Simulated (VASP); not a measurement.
# YIn (P4/mmm) in VASP: single point with PBEsol

Aim: the single point of YIn with PBEsol.

Everything below comes from runs of VASP 6.6.1. Logs are shortened: lines on timing, memory, paths and dates and some standing lists are left out, and cuts for length are marked.

## (1) The cell of the first run

The structure is tetragonal, space group P4/mmm (No. 123). Conventional cell: a = 3.615 Å, b = 3.615 Å, c = 4.027 Å, α = 90.00°, β = 90.00°, γ = 90.00°. Within 4.3 Å of Y (site symmetry 4/mmm) lie 8 In at 3.25 Å and 6 Y at 3.62 to 4.03 Å. In (site symmetry 4/mmm) has 8 Y at 3.25 Å and 6 In at 3.62 to 4.03 Å within 4.3 Å.

## (2) Single point, PBEsol, non-collinear spin, zero start, spin-orbit coupling

Input file INCAR:

```
PREC = Accurate ; ENCUT = 520
EDIFF = 1E-7 ; ISMEAR = -1
SIGMA = 0.05 ; LREAL = False
LASPH = True ; NELM = 150
ALGO = Normal ; ISIF = 2
LWAVE = False ; LCHARG = False
MAGMOM = 0 0 0 0 0 0 ; LORBIT = 11
LSORBIT = True ; GGA_COMPAT = False
LORBMOM = True ; LMAXMIX = 4
GGA = PS ; NBANDS = 36
```

Input file KPOINTS:

```
regular mesh
0
Gamma
  6 6 5
```

Input file POSCAR:

```
YIn
1.0
    3.6154826000      0.0000000000      0.0000000000
    0.0000000000      3.6154826000      0.0000000000
    0.0000000000      0.0000000000      4.0271623400
Y In
1 1
Direct
    0.0000000000      0.0000000000      0.0000000000
    0.5000000000      0.5000000000      0.5000000000
```

Potentials or basis: VASP PAW PBE potentials, release 64 (Y_sv, In_d).

On the command line:

```sh
$ cat potpaw_PBE.64/Y_sv/POTCAR potpaw_PBE.64/In_d/POTCAR > POTCAR
$ mpirun -np 1 vasp_ncl > vasp.out
```

OUTCAR:

```text
PREC = Accurate
   ENCUT = 520
   EDIFF = 1E-7
   ISMEAR = -1
   LREAL = False
   LASPH = True
   NELM = 150
   ISIF = 2
   LORBIT = 11
   LSORBIT = True
   GGA = PS

 ion  position               nearest neighbor table
   1  0.000  0.000  0.000-   2 3.25   2 3.25   2 3.25   2 3.25   2 3.25   2 3.25   2 3.25   2 3.25

   2  0.500  0.500  0.500-   1 3.25   1 3.25   1 3.25   1 3.25   1 3.25   1 3.25   1 3.25   1 3.25

  LATTYP: Found a simple tetragonal cell.
 ALAT       =     3.6154826000
 C/A-ratio  =     1.1138657783

  Lattice vectors:

 A1 = (   3.6154826000,   0.0000000000,   0.0000000000)
 A2 = (   0.0000000000,   3.6154826000,   0.0000000000)
 A3 = (   0.0000000000,   0.0000000000,   4.0271623400)

Analysis of symmetry for initial positions (statically):
=====================================================================
 Subroutine PRICEL returns:
 Original cell was already a primitive cell.

 Routine SETGRP: Setting up the symmetry group for a
 simple tetragonal supercell.

 Subroutine GETGRP returns: Found 16 space group operations
 (whereof 16 operations were pure point group operations)
 out of a pool of 16 trial point group operations.

The static configuration has the point symmetry D_4h.

Analysis of symmetry for dynamics (positions and initial velocities):
=====================================================================
 Subroutine PRICEL returns:
 Original cell was already a primitive cell.

 Routine SETGRP: Setting up the symmetry group for a
 simple tetragonal supercell.

 Subroutine GETGRP returns: Found 16 space group operations
 (whereof 16 operations were pure point group operations)
 out of a pool of 16 trial point group operations.

The dynamic configuration has the point symmetry D_4h.

Analysis of structural, dynamic, and magnetic symmetry:
=====================================================================
 Subroutine PRICEL returns:
 Original cell was already a primitive cell.

 Routine SETGRP: Setting up the symmetry group for a
 simple tetragonal supercell.

 Subroutine GETGRP returns: Found 16 space group operations
 (whereof 16 operations were pure point group operations)
 out of a pool of 16 trial point group operations.

The overall configuration has the point symmetry D_4h.

 Subroutine INISYM returns: Found 16 space group operations
 (whereof 16 operations are pure point group operations),
 and found     1 'primitive' translations

----------------------------------------------------------------------------------------

                                     Primitive cell

  volume of cell :      52.6419

  direct lattice vectors                    reciprocal lattice vectors
     3.615482600  0.000000000  0.000000000     0.276588249  0.000000000  0.000000000
     0.000000000  3.615482600  0.000000000     0.000000000  0.276588249  0.000000000
     0.000000000  0.000000000  4.027162340     0.000000000  0.000000000  0.248313804

  length of vectors
     3.615482600  3.615482600  4.027162340     0.276588249  0.276588249  0.248313804

  position of ions in fractional coordinates (direct lattice)
     0.000000000  0.000000000  0.000000000
     0.500000000  0.500000000  0.500000000

  ion indices of the primitive-cell ions
   primitive index   ion index
                 1           1
                 2           2

----------------------------------------------------------------------------------------

 KPOINTS: regular mesh

Automatic generation of k-mesh.
 Grid dimensions read from file:
[... 103 lines left out ...]

 number of electron      23.9999996 magnetization       0.0000000      0.0000000      0.0000000

 number of electron      23.9999996 magnetization      -0.0000000      0.0000000     -0.0000000

 number of electron      23.9999996 magnetization       0.0000000     -0.0000000      0.0000000

 Free energy of the ion-electron system (eV)
  ---------------------------------------------------
  ext. energy  EPLUGINS =         0.00000000
  ---------------------------------------------------
  free energy    TOTEN  =       -10.97776296 eV

  energy without entropy =      -10.96445339  energy(sigma->0) =      -10.97110818

 E-fermi :   5.9345     XC(G=0): -10.4251

 val. band max:        5.9284824518   @ k =   0.3333   0.0000   0.0000
 cond. band min:       6.0004476829   @ k =   0.5000   0.1667   0.0000
 fundamental gap:      0.0719652311
 Fermi energy:         5.9345397056

 k-point     1 :       0.0000    0.0000    0.0000
  band No.  band energies     occupation
      1     -36.9055      1.00000
      2     -36.9055      1.00000
      3     -17.7899      1.00000
      4     -17.7899      1.00000
      5     -16.4199      1.00000
      6     -16.4199      1.00000
[... 925 lines left out ...]
     35      11.8102      0.00000
     36      11.8106      0.00000

 [... further k-points ...]
[... 5 lines left out ...]
  --------------------------------------------------------------------------------------
  -------------------------------------------------------------------------------------
  Total       -0.6740968     -0.6740968     -0.8705913      0.0000000     -0.0000000      0.0000000
  in kB      -20.5163987    -20.5163987    -26.4967860      0.0000000     -0.0000000      0.0000000
  external PRESSURE =     -22.5098611 kB  Pullay stress =       0.0000000 kB

 VOLUME and BASIS-vectors are now :
 -----------------------------------------------------------------------------
  energy-cutoff  :      520.00
  volume of cell :       52.64
      direct lattice vectors                 reciprocal lattice vectors
     3.615482600  0.000000000  0.000000000     0.276588249  0.000000000  0.000000000
     0.000000000  3.615482600  0.000000000     0.000000000  0.276588249  0.000000000
     0.000000000  0.000000000  4.027162340     0.000000000  0.000000000  0.248313804

 POSITION                                       TOTAL-FORCE (eV/Angst)
 -----------------------------------------------------------------------------------
      0.00000      0.00000      0.00000         0.000000      0.000000      0.000000
      1.80774      1.80774      2.01358         0.000000      0.000000      0.000000
 -----------------------------------------------------------------------------------
    total drift:                                0.000000      0.000000      0.000000

  FREE ENERGIE OF THE ION-ELECTRON SYSTEM (eV)
  ---------------------------------------------------
  free  energy   TOTEN  =       -10.9777629649 eV

  energy  without entropy=      -10.9644533941  energy(sigma->0) =      -10.97110818

 orbital moment (x)

 # of ion     p       d       f       tot
 ------------------------------------------------
  1        -0.000   0.000  -0.000  -0.000
  2         0.000  -0.000   0.000   0.000
 ------------------------------------------------
           -0.000   0.000  -0.000  -0.000

 orbital moment (y)

 # of ion     p       d       f       tot
 ------------------------------------------------
  1         0.000  -0.000   0.000   0.000
  2        -0.000  -0.000   0.000  -0.000
 ------------------------------------------------
            0.000  -0.000   0.000   0.000

 orbital moment (z)

 # of ion     p       d       f       tot
 ------------------------------------------------
  1         0.000   0.000  -0.000   0.000
  2         0.000   0.000   0.000   0.000
 ------------------------------------------------
            0.000   0.000  -0.000   0.000

 Spin-Orbit-Coupling matrix elements

 Ion:    1  E_soc:     -0.0979453
 l=   1
     0.0000000    -0.0160742    -0.0160658
    -0.0160742     0.0000000    -0.0160742
    -0.0160658    -0.0160742     0.0000000
 l=   2
     0.0000000    -0.0000986     0.0000000    -0.0000986    -0.0001428
    -0.0000986     0.0000000    -0.0001262    -0.0000894    -0.0000385
     0.0000000    -0.0001262     0.0000000    -0.0001262     0.0000000
    -0.0000986    -0.0000894    -0.0001262     0.0000000    -0.0000385
    -0.0001428    -0.0000385     0.0000000    -0.0000385     0.0000000
 l=   3
     0.0000000     0.0000000     0.0000000     0.0000000     0.0000000     0.0000000     0.0000000
     0.0000000     0.0000000     0.0000000     0.0000000     0.0000000     0.0000000     0.0000000
     0.0000000     0.0000000     0.0000000     0.0000000     0.0000000     0.0000000     0.0000000
     0.0000000     0.0000000     0.0000000     0.0000000     0.0000000     0.0000000     0.0000000
     0.0000000     0.0000000     0.0000000     0.0000000     0.0000000     0.0000000     0.0000000
     0.0000000     0.0000000     0.0000000     0.0000000     0.0000000     0.0000000     0.0000000
     0.0000000     0.0000000     0.0000000     0.0000000     0.0000000     0.0000000     0.0000000

 Ion:    2  E_soc:     -0.0828977
 l=   1
     0.0000000    -0.0073648    -0.0070209
    -0.0073648     0.0000000    -0.0073648
    -0.0070209    -0.0073648     0.0000000
 l=   2
     0.0000000    -0.0013577     0.0000000    -0.0013577    -0.0051801
    -0.0013577     0.0000000    -0.0039247    -0.0013606    -0.0012964
     0.0000000    -0.0039247     0.0000000    -0.0039247     0.0000000
    -0.0013577    -0.0013606    -0.0039247     0.0000000    -0.0012964
    -0.0051801    -0.0012964     0.0000000    -0.0012964     0.0000000
 l=   3
     0.0000000     0.0000000     0.0000000     0.0000000     0.0000000     0.0000000     0.0000000
     0.0000000     0.0000000     0.0000000     0.0000000     0.0000000     0.0000000     0.0000000
     0.0000000     0.0000000     0.0000000     0.0000000     0.0000000     0.0000000     0.0000000
     0.0000000     0.0000000     0.0000000     0.0000000     0.0000000     0.0000000     0.0000000
     0.0000000     0.0000000     0.0000000     0.0000000     0.0000000     0.0000000     0.0000000
     0.0000000     0.0000000     0.0000000     0.0000000     0.0000000     0.0000000     0.0000000
     0.0000000     0.0000000     0.0000000     0.0000000     0.0000000     0.0000000     0.0000000

 total charge

# of ion       s       p       d       f       tot
--------------------------------------------------
    1        2.197   6.287   0.997   0.015   9.495
    2        0.909   0.744   9.830   0.000  11.483
--------------------------------------------------
tot          3.106   7.031  10.826   0.015  20.978

 magnetization (x)

# of ion       s       p       d       f       tot
--------------------------------------------------
    1        0.000   0.000  -0.000   0.000  -0.000
    2        0.000   0.000   0.000   0.000   0.000
--------------------------------------------------
tot          0.000   0.000   0.000   0.000   0.000

 magnetization (y)

# of ion       s       p       d       f       tot
--------------------------------------------------
    1        0.000   0.000   0.000  -0.000   0.000
    2        0.000   0.000   0.000   0.000   0.000
--------------------------------------------------
tot          0.000   0.000   0.000  -0.000   0.000

 magnetization (z)

# of ion       s       p       d       f       tot
--------------------------------------------------
    1        0.000   0.000   0.000   0.000   0.000
    2       -0.000  -0.000   0.000   0.000  -0.000
--------------------------------------------------
tot         -0.000   0.000   0.000   0.000  -0.000
```

Wall time 2.1 min (1 thread of AMD EPYC 7R43 (Zen 3), shared host); peak memory 0.29 GiB.

What came out:

- Free energy: -10.9778 eV
- Pressure: -2.3 GPa
- Net moment: 0.00 μB per cell
- Valence electrons inside the program's atomic spheres: Y 9.49; In 11.48

Moments on the atoms (μB; x, y, z):
```
Y   0.00 0.00 0.00
In  0.00 0.00 0.00
```

Caveat: the PAW data sets were made with another functional, which shifts forces and pressure a little.
